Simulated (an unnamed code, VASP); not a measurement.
# MnO (Manganosite): VASP beside the unnamed code, part 2 of 2

Aim: how closely do two programs agree when they are given the same cell, functional and k mesh? The cell is taken from a series of runs on this material, whose earlier steps may have relaxed, scaled, displaced or heated it; both programs get it as it stands.

VASP 6.6.1 and the unnamed code.

So far: Starting point; the unnamed code: single point, HSE06.

## Step 3: VASP: single point, HSE06

Level of this step: HSE06, spin-polarised from a ferromagnetic start; plane waves and PAW (Mn_pv, O) (VASP).

The same cell, functional, mesh and smearing now go to VASP, with its own data sets.

Lines of VASP's logs that name or quote its potential files are left out.

The run reads the wave functions of an earlier VASP run, which isn't shown here.

INCAR

```
SYSTEM = MnO
PREC = Accurate
ENCUT = 520
EDIFF = 1E-06
NELM = 100
ISMEAR = -1
SIGMA = 0.05
LREAL = .FALSE.
ALGO = Normal
LHFCALC = .TRUE.
AEXX = 0.25
GGA = PE
HFSCREEN = 0.208
LASPH = .TRUE.
NBANDS = 33
ISPIN = 2
MAGMOM = 4.3 4.3 0.23 0.23
LMAXMIX = 4
PRECFOCK = Fast
LORBIT = 11
LWAVE = .FALSE.
LCHARG = .FALSE.
KPAR = 16
ISIF = 2
```

POSCAR

```
MnO
1.0
    0.0000000000     -2.2230000000     -2.2230000000
   -2.2230000000      0.0000000000     -2.2230000000
    2.2230000000      2.2230000000     -4.4460000000
Mn O
2 2
Direct
    0.5000000000      0.5000000000      0.5000000000
    0.0000000000      0.0000000000      0.0000000000
    0.7500000000      0.7500000000      0.7500000000
    0.2500000000      0.2500000000      0.2500000000
```

KPOINTS

```
Automatic mesh
0
Gamma
7 7 7
0 0 0
```

PAW data sets: Mn_pv and O (PBE family, release 64).

On the command line:

```bash
$ mpirun -np 16 vasp_std
```

Numbers of over 12 decimals in the logs are rounded to 6 here.

Log:

```text
[banner, memory and clock lines left out]
running   16 mpi-ranks, on    1 nodes
 distrk:  each k-point on    1 cores,   16 groups
 distr:  one band on    1 cores,    1 groups

 POSCAR found type information on POSCAR MnO
 POSCAR found :  2 types and       4 ions
|                                                                             |
|           W    W    AA    RRRRR   N    N  II  N    N   GGGG   !!!           |
|           W    W   A  A   R    R  NN   N  II  NN   N  G    G  !!!           |
|           W    W  A    A  R    R  N N  N  II  N N  N  G       !!!           |
|           W WW W  AAAAAA  RRRRR   N  N N  II  N  N N  G  GGG   !            |
|           WW  WW  A    A  R   R   N   NN  II  N   NN  G    G                |
|           W    W  A    A  R    R  N    N  II  N    N   GGGG   !!!           |
|                                                                             |
|     For optimal performance we recommend to set                             |
|       NCORE = 2 up to number-of-cores-per-socket                            |
|     NCORE specifies how many cores store one orbital (NPAR=cpu/NCORE).      |
|     This setting can greatly improve the performance of VASP for DFT.       |
|     The default, NCORE=1 might be grossly inefficient on modern             |
|     multi-core architectures or massively parallel machines. Do your        |
|     Unfortunately you need to use the default for GW and RPA                |
|     calculations (for HF NCORE is supported but not extensively tested      |
|     yet).                                                                   |
|                                                                             |

 LDA part: xc-table for (Slater+PW92), standard interpolation
 found WAVECAR, reading the header
 POSCAR, INCAR and KPOINTS ok, starting setup
 FFT: planning ... GRIDC
 FFT: planning ... GRID_SOFT
 FFT: planning ... GRID
 reading WAVECAR
 the WAVECAR file was read successfully
 initial charge from wavefunction
 entering main loop
       N       E                     dE             d eps       ncg     rms          rms(c)
DAV:   1    -0.473924256077E+02   -0.47392E+02   -0.94691E-01  6326   0.100E+01    0.514E+00
DAV:   2    -0.475185405592E+02   -0.12611E+00   -0.23090E-01  6700   0.420E+00    0.356E+00
DAV:   3    -0.475214468567E+02   -0.29063E-02   -0.50139E-02  6071   0.169E+00    0.190E+00
DAV:   4    -0.475221444396E+02   -0.69758E-03   -0.35208E-03  5932   0.656E-01    0.105E+00
DAV:   5    -0.475220614393E+02    0.83000E-04   -0.12622E-03  5826   0.261E-01    0.571E-01
DAV:   6    -0.475221986966E+02   -0.13726E-03   -0.22942E-04  5916   0.126E-01    0.346E-01
DAV:   7    -0.475221850439E+02    0.13653E-04   -0.69166E-05  6227   0.789E-02    0.213E-01
DAV:   8    -0.475222129535E+02   -0.27910E-04   -0.30388E-05  5879   0.436E-02    0.125E-01
DAV:   9    -0.475222121768E+02    0.77672E-06   -0.94337E-06  5910   0.225E-02
   1 F= -.47522212E+02 E0= -.47522212E+02  d E =-.590225E-07  mag=    10.0053
```

Parts of OUTCAR (step 3):

```text
ion  position               nearest neighbor table
   1  0.500  0.500  0.500-   4 2.22   4 2.22   3 2.22   4 2.22   3 2.22   3 2.22   2 3.14   2 3.14
                             2 3.14   2 3.14   2 3.14   2 3.14
   2  0.000  0.000  0.000-   3 2.22   3 2.22   3 2.22   4 2.22   4 2.22   4 2.22   1 3.14   1 3.14
                             1 3.14   1 3.14   1 3.14   1 3.14
   3  0.750  0.750  0.750-   1 2.22   1 2.22   1 2.22   2 2.22   2 2.22   2 2.22
   4  0.250  0.250  0.250-   2 2.22   2 2.22   1 2.22   2 2.22   1 2.22   1 2.22

  LATTYP: Found a trigonal (rhomboedric) cell.
 ALAT       =     5.4452156982
 COS(alpha) =     0.8333333333

 Subroutine GETGRP returns: Found 12 space group operations
 (whereof 12 operations were pure point group operations)

The static configuration has the point symmetry D_3d.

 Found     44 irreducible k-points:

   k-points           NKPTS =     44   k-points in BZ     NKDIM =    343   number of bands    NBANDS=     33

   dimension x,y,z NGX =    24 NGY =   24 NGZ =   40
   dimension x,y,z NGXF=    48 NGYF=   48 NGZF=   80

   ENCUT  =  520.0 eV  38.22 Ry    6.18 a.u.   5.85  5.85 10.12*2*pi/ulx,y,z

   NELECT =      38.0000    total number of electrons

 k-points in reciprocal lattice and weights: Automatic mesh
   0.00000000  0.00000000  0.00000000       0.003
   0.14285714  0.00000000 -0.00000000       0.017
   0.28571429  0.00000000  0.00000000       0.017
   0.42857143  0.00000000  0.00000000       0.017
   0.14285714  0.14285714  0.00000000       0.017
   0.28571429  0.14285714  0.00000000       0.035
   0.42857143  0.14285714  0.00000000       0.035
  -0.42857143  0.14285714  0.00000000       0.035
  -0.28571429  0.14285714 -0.00000000       0.035
[...]
0.00000000  0.00000000  0.42857143       0.006
  -0.14285714  0.00000000  0.42857143       0.017

  exchange ACFDT corr.  =         0.00000000  see jH, gK, PRB 81, 115126

 average (electrostatic) potential at core
       1 -60.2841       2 -60.2841       3 -62.3290       4 -62.3290

 E-fermi :   6.8961

 spin component 1
 k-point     1 :       0.0000    0.0000    0.0000
  band No.  band energies     occupation
    ...
     20       3.0476      1.00000
     21       3.0476      1.00000
     22       3.7421      1.00000
     23       6.2101      1.00000
     24       6.2101      1.00000
     25       7.4537      0.00001
     26      11.4874      0.00000
     27      16.3851      0.00000
     28      20.2370      0.00000
     29      20.2370      0.00000
    ...

 k-point     2 :       0.1429    0.0000   -0.0000
  band No.  band energies     occupation
    ...
     20       3.5228      1.00000
     21       3.6658      1.00000
     22       4.0823      1.00000
     23       5.3390      1.00000
     24       6.0255      1.00000
     25       8.7050      0.00000
     26      12.6183      0.00000
     27      16.2081      0.00000
     28      18.7995      0.00000
     29      20.5685      0.00000
    ...

 k-point     3 :       0.2857    0.0000    0.0000
  band No.  band energies     occupation
    ...
     20       3.6260      1.00000
     21       4.0792      1.00000
     22       4.2245      1.00000
     23       4.9204      1.00000
     24       5.5902      1.00000
     25      10.9935      0.00000
     26      14.6654      0.00000
     27      15.9041      0.00000
     28      16.7472      0.00000
     29      18.4861      0.00000
    ...

 k-point     4 :       0.4286    0.0000    0.0000
  band No.  band energies     occupation
    ...
     20       3.5627      1.00000
     21       4.2506      1.00000
     22       4.6748      1.00000
     23       4.9420      1.00000
     24       5.0979      1.00000
     25      12.9545      0.00000
     26      14.5243      0.00000
     27      15.8734      0.00000
     28      16.7990      0.00000
     29      17.0683      0.00000
    ...

 k-point     5 :       0.1429    0.1429    0.0000
  band No.  band energies     occupation
    ...
     20       3.6572      1.00000
     21       4.0901      1.00000
     22       4.0902      1.00000
     23       5.5282      1.00000
     24       5.7205      1.00000
     25       8.7130      0.00000
     26      12.5929      0.00000
     27      16.2365      0.00000
     28      18.9313      0.00000
     29      20.2088      0.00000
    ...

 k-point     6 :       0.2857    0.1429    0.0000
  band No.  band energies     occupation
    ...
     20       3.5799      1.00000
     21       3.9439      1.00000
     22       4.3371      1.00000
     23       5.1450      1.00000
     24       5.4968      1.00000
     25      10.4210      0.00000
     26      13.9855      0.00000
     27      16.1648      0.00000
     28      17.5596      0.00000
     29      18.7913      0.00000
    ...

  Total        0.4353204      0.4353204      0.4353204     -0.0006231      0.0006231      0.0006231
  in kB       15.8723482     15.8723482     15.8723482     -0.0227188      0.0227188      0.0227188
  external PRESSURE =      15.8723482 kB  Pullay stress =       0.0000000 kB

  energy-cutoff  :      520.00
  volume of cell :       43.94
      direct lattice vectors                 reciprocal lattice vectors
     0.000000000 -2.223000000 -2.223000000     0.112460639 -0.337381916 -0.112460639
    -2.223000000  0.000000000 -2.223000000    -0.337381916  0.112460639 -0.112460639
     2.223000000  2.223000000 -4.446000000     0.112460639  0.112460639 -0.112460639

 POSITION                                       TOTAL-FORCE (eV/Angst)
 -----------------------------------------------------------------------------------
      0.00000      0.00000     -4.44600        -0.000000      0.000000      0.000000
      0.00000      0.00000      0.00000        -0.000000      0.000000      0.000000
      0.00000      0.00000     -6.66900         0.000000     -0.000000     -0.000000
      0.00000      0.00000     -2.22300         0.000000     -0.000000     -0.000000
 -----------------------------------------------------------------------------------
    total drift:                                0.000000      0.000000     -0.000000

  FREE ENERGIE OF THE ION-ELECTRON SYSTEM (eV)
  ---------------------------------------------------
  free  energy   TOTEN  =       -47.5222121768 eV

  energy  without entropy=      -47.5222121177  energy(sigma->0) =      -47.52221215

 total charge
# of ion       s       p       d       tot
------------------------------------------
    1        0.197   6.176   4.950  11.323
    2        0.197   6.176   4.950  11.323
    3        1.556   3.482   0.000   5.038
    4        1.556   3.482   0.000   5.038
--------------------------------------------------
tot          3.506  19.317   9.901  32.724

 magnetization (x)
# of ion       s       p       d       tot
------------------------------------------
    1        0.025   0.019   4.540   4.584
    2        0.025   0.019   4.540   4.584
    3        0.026   0.172   0.000   0.198
    4        0.026   0.172   0.000   0.198
--------------------------------------------------
tot          0.102   0.383   9.080   9.566

[... 6 further parts left out ...]
```

The magnetic state follows from one typed start and may not be the lowest. The gap is read on the k-mesh alone, so it is an upper bound where the band edges lie off the mesh. The PAW data sets were made with PBE, which is usual practice but a small mismatch for other functionals.

## Step 4: Comparison

Known differences besides the potentials themselves: exact exchange at q = 0 is treated differently, which shows on coarse meshes; VASP keeps PBE cores, the unnamed code makes them for the functional; the data sets hold 42 valence electrons in the unnamed code (on its default PAW (the set named soft_2) files) and 38 in VASP; the cutoff is 420 eV in the unnamed code and 520 eV in VASP; VASP takes a coarser grid for exact exchange (PRECFOCK = Fast); site moments are counted in spheres of each program's own size. Total energies have different zeros and are not compared.

Both answers:

| quantity | unnamed code | VASP | difference |
| --- | --- | --- | --- |
| total moment (μB) | 10.00 | 10.01 | -0.01 |
| moment on Mn1 (μB) | 4.30 | 4.58 | -0.28 |
| moment on Mn2 (μB) | 4.30 | 4.58 | -0.28 |
| moment on O3 (μB) | 0.23 | 0.20 | +0.03 |
| moment on O4 (μB) | 0.23 | 0.20 | +0.03 |

## Step 5: Results

| Quantity | Value |
| --- | --- |
| difference in total moment (single point, HSE06) | -0.0053 μB |

The difference in total moment is -0.0053 μB (single point, HSE06). The data sets hold unlike numbers of valence electrons (42 in the unnamed code and 38 in VASP), so part of the differences may come from the potentials. Such differences can come from data sets, numerical settings and the points named under the comparisons, not from the functional's error against experiment.

[Lines on the potential files, build, host, timing and source positions are cut from VASP's logs without a mark.]

[Logs are printed without paths, hosts, clocks, repeated set-up lines and the standing remarks that a program may print on its own settings, such as how far it seeks lower states.]

[Hosts, paths, dates, database ids (printed as entryN), source tags and the programs' standing remarks are cut or masked in the printed files.]

[VASP runs that did not converge can be left out without a line of their own.]
